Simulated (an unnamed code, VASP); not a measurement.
## Cross-check of Ti13Al35 between VASP and the unnamed code

Wanted: the spread between two codes on one cell, functional and k mesh. The structure shown is the end of the VASP relaxation below.

Main program and level: unnamed code; plane waves, with VASP 6.6.1 beside it; single point at PBEsol.

### 1. The starting structure

The cell holds 48 atoms: 13 Ti and 35 Al. Cell: a = 10.107 Å, b = 10.107 Å, c = 15.160 Å, α = 135.7°, β = 135.7°, γ = 64.5°. It derives from TiAl3. Nearest the centre at fractional (0.125, 0.375, 0.167): Ti13 at 0.00 Å, Al25 at 2.71 Å, Al29 at 2.71 Å, Al33 at 2.71 Å, Al34 at 2.71 Å, Al43 at 2.85 Å, Al41 at 2.85 Å, Al38 at 2.85 Å.

### 2. VASP: relaxation, PBEsol

This run makes the geometry at which the two programs are then compared.

Lines of VASP's logs that name or quote its potential files are left out.

File INCAR:

```
SYSTEM = Ti13Al35
PREC = Normal
ENCUT = 300
EDIFF = 1E-05
NELM = 120
ISMEAR = 1
SIGMA = 0.2
LREAL = Auto
ALGO = Fast
GGA = PS
NBANDS = 112
ISPIN = 2
MAGMOM = 0 0 0 0 0 0 0 0 0 0 0 0 0.6 0 0 0 0 0 0 0 0 0 0 0 0.6 0 0 0 0.6 0 0 0 0 0.6 0 0 0 0 0 0 0 0 0 0 0 0 0 0
LASPH = .TRUE.
LMAXMIX = 4
LORBIT = 11
LWAVE = .FALSE.
LCHARG = .TRUE.
KPAR = 4
NCORE = 2
IBRION = 2
NSW = 50
ISIF = 2
EDIFFG = -0.03
POTIM = 0.4
MAXMIX = 40
ISYM = 2
```

File POSCAR:

```
Ti13Al35
1.0
   -3.8129612268      3.8129612268      8.5482845526
    3.8129612268     -3.8129612268      8.5482845526
    5.7194418402      5.7194418402    -12.8224268289
Ti Al
13 35
Direct
    0.0000000000      0.0000000000      0.0000000000
    0.0000000000      0.0000000000      0.3333333300
    0.0000000000      0.0000000000      0.6666666700
    0.0000000000      0.5000000000      0.0000000000
    0.0000000000      0.5000000000      0.3333333300
    0.0000000000      0.5000000000      0.6666666700
    0.5000000000      0.0000000000      0.0000000000
    0.5000000000      0.0000000000      0.3333333300
    0.5000000000      0.0000000000      0.6666666700
    0.5000000000      0.5000000000      0.0000000000
    0.5000000000      0.5000000000      0.3333333300
    0.5000000000      0.5000000000      0.6666666700
    0.1250000000      0.3750000000      0.1666666700
    0.1250000000      0.3750000000      0.5000000000
    0.1250000000      0.3750000000      0.8333333300
    0.1250000000      0.8750000000      0.1666666700
    0.1250000000      0.8750000000      0.5000000000
    0.1250000000      0.8750000000      0.8333333300
    0.6250000000      0.3750000000      0.1666666700
    0.6250000000      0.3750000000      0.5000000000
    0.6250000000      0.3750000000      0.8333333300
    0.6250000000      0.8750000000      0.1666666700
    0.6250000000      0.8750000000      0.5000000000
    0.6250000000      0.8750000000      0.8333333300
    0.3750000000      0.1250000000      0.1666666700
    0.3750000000      0.1250000000      0.5000000000
    0.3750000000      0.1250000000      0.8333333300
    0.3750000000      0.6250000000      0.1666666700
    0.3750000000      0.6250000000      0.5000000000
    0.3750000000      0.6250000000      0.8333333300
    0.8750000000      0.1250000000      0.1666666700
    0.8750000000      0.1250000000      0.5000000000
    0.8750000000      0.1250000000      0.8333333300
    0.8750000000      0.6250000000      0.1666666700
    0.8750000000      0.6250000000      0.5000000000
    0.8750000000      0.6250000000      0.8333333300
    0.2500000000      0.2500000000      0.0000000000
    0.2500000000      0.2500000000      0.3333333300
    0.2500000000      0.2500000000      0.6666666700
    0.2500000000      0.7500000000      0.0000000000
    0.2500000000      0.7500000000      0.3333333300
    0.2500000000      0.7500000000      0.6666666700
    0.7500000000      0.2500000000      0.0000000000
    0.7500000000      0.2500000000      0.3333333300
    0.7500000000      0.2500000000      0.6666666700
    0.7500000000      0.7500000000      0.0000000000
    0.7500000000      0.7500000000      0.3333333300
    0.7500000000      0.7500000000      0.6666666700
```

File KPOINTS:

```
Automatic mesh
0
Gamma
4 4 3
0 0 0
```

Potentials, in the order of the species: Ti and Al (PBE family, release 64).

The run is started by

```console
mpirun -np 8 vasp_std
```

Numbers of over 12 decimals in the logs are rounded to 6 here.

What it wrote:

```text
[banner, memory and clock lines left out]
running    8 mpi-ranks, on    1 nodes
[...]
|                                                                             |
|               ----> ADVICE to this user running VASP <----                  |
|                                                                             |
|     You enforced a specific xc type in the INCAR file but a different       |
|     [... a line on the potential file left out ...]
|     I HOPE YOU KNOW WHAT YOU ARE DOING!                                     |
|                                                                             |

 LDA part: xc-table for (Slater+PW92), standard interpolation
 POSCAR, INCAR and KPOINTS ok, starting setup
[...]
entering main loop
       N       E                     dE             d eps       ncg     rms          rms(c)
DAV:   1     0.473403661488E+03    0.47340E+03   -0.35453E+04 11896   0.748E+02
DAV:   2    -0.207628232385E+03   -0.68103E+03   -0.64774E+03 11648   0.208E+02
DAV:   3    -0.290816992184E+03   -0.83189E+02   -0.77335E+02 16120   0.625E+01
DAV:   4    -0.294567653465E+03   -0.37507E+01   -0.36884E+01 15168   0.134E+01
[...]
RMM:  20    -0.269227635916E+03    0.52158E-04   -0.35022E-04 11983   0.445E-02    0.385E-02
RMM:  21    -0.269227647594E+03   -0.11679E-04   -0.14122E-04 11919   0.224E-02    0.242E-02
RMM:  22    -0.269227645987E+03    0.16069E-05   -0.25502E-05  8477   0.124E-02
   1 F= -.26922765E+03 E0= -.26922956E+03  d E =-.269228E+03  mag=     0.0033
[... from here on, the cycles between the ionic steps are left out ...]
   2 F= -.26924500E+03 E0= -.26924701E+03  d E =-.173583E-01  mag=     0.0002
   3 F= -.26925256E+03 E0= -.26925464E+03  d E =-.249115E-01  mag=    -0.0009
   4 F= -.26925259E+03 E0= -.26925466E+03  d E =-.249402E-01  mag=    -0.0005
   5 F= -.26925635E+03 E0= -.26925839E+03  d E =-.376739E-02  mag=    -0.0009
   6 F= -.26925864E+03 E0= -.26926060E+03  d E =-.604969E-02  mag=    -0.0010
   7 F= -.26925966E+03 E0= -.26926167E+03  d E =-.102319E-02  mag=     0.0000
 trial-energy change:   -0.001023  1 .order   -0.001035   -0.001309   -0.000762
 step:   3.8838(harm=  3.8838)  dis= 0.00543  next Energy=  -269.260201 (dE=-0.157E-02)
 reached required accuracy - stopping structural energy minimisation
```

OUTCAR, selected parts (step 2):

```text
  Total        4.1567996      4.1565332     -0.3551576     -0.3820810     -0.2031570     -0.1931512
  in kB        8.9312998      8.9307275     -0.7630916     -0.8209393     -0.4365032     -0.4150046
  external PRESSURE =       5.6996452 kB  Pullay stress =       0.0000000 kB

 POSITION                                       TOTAL-FORCE (eV/Angst)
 -----------------------------------------------------------------------------------
      0.00646      0.00336      0.00656         0.013808      0.002206      0.003156
      1.92227      1.91090     -4.27522         0.005999     -0.001522      0.002898
      3.79116      3.79918      8.55313        -0.009258     -0.004298     -0.008706
      1.90668     -1.90290      4.26628         0.000030      0.011961     -0.000544
      3.80947     -0.00030      0.00781        -0.012412     -0.000566     -0.000267
      1.90848      5.71719      4.27438         0.006239     -0.004349      0.000162
      7.61251      3.81272     -0.00014        -0.003710      0.000013      0.000348
      0.00059      3.82637     -0.00001        -0.001082      0.003876     -0.001169
      1.91337      5.71227     -4.27398         0.001107     -0.000210     -0.000010
      5.71552      5.70395     -4.27317         0.001261     -0.007030     -0.003082
      1.90328      1.90040      4.26733        -0.002477     -0.012790     -0.002561
      3.82637      3.83438     -0.00450         0.004702      0.009859      0.009790
      1.90747     -0.00131      2.13720        -0.002042      0.000828      0.000235
      3.80226      1.91217     -2.13045         0.007265     -0.005910      0.004109
[...]
-----------------------------------------------------------------------------------
    total drift:                               -0.019069     -0.028238     -0.010043

  FREE ENERGIE OF THE ION-ELECTRON SYSTEM (eV)
  ---------------------------------------------------
  free  energy   TOTEN  =      -269.2596591204 eV

  energy  without entropy=     -269.2656994613  energy(sigma->0) =     -269.26167257

 reached required accuracy - stopping structural energy minimisation

 magnetization (x)
# of ion       s       p       d       tot
------------------------------------------
    1        0.000   0.000   0.000   0.000
    2        0.000   0.000   0.000   0.000
    3       -0.000  -0.000  -0.000  -0.000
    4       -0.000   0.000  -0.000  -0.000
    5        0.000   0.000  -0.000  -0.000
    6       -0.000  -0.000  -0.000  -0.000
    7        0.000   0.000   0.000   0.000
    8        0.000   0.000   0.000   0.000
    9        0.000   0.000   0.000   0.000
   10        0.000   0.000   0.000   0.000
   11        0.000   0.000   0.000   0.000
   12        0.000   0.000   0.000   0.000
   13        0.000   0.000   0.000   0.000
[...]
--------------------------------------------------
tot          0.000   0.000   0.000   0.000

[... 1 further part left out ...]
```

(Continued in part 2 of 2.)

[Lines on the potential files, build, host, timing and source positions are cut from VASP's logs without a mark.]

[Logs are printed without paths, hosts, clocks, repeated set-up lines and the standing remarks that a program may print on its own settings, such as how far it seeks lower states.]

[Hosts, paths, dates, database ids (printed as entryN), source tags and the programs' standing remarks are cut or masked in the printed files.]
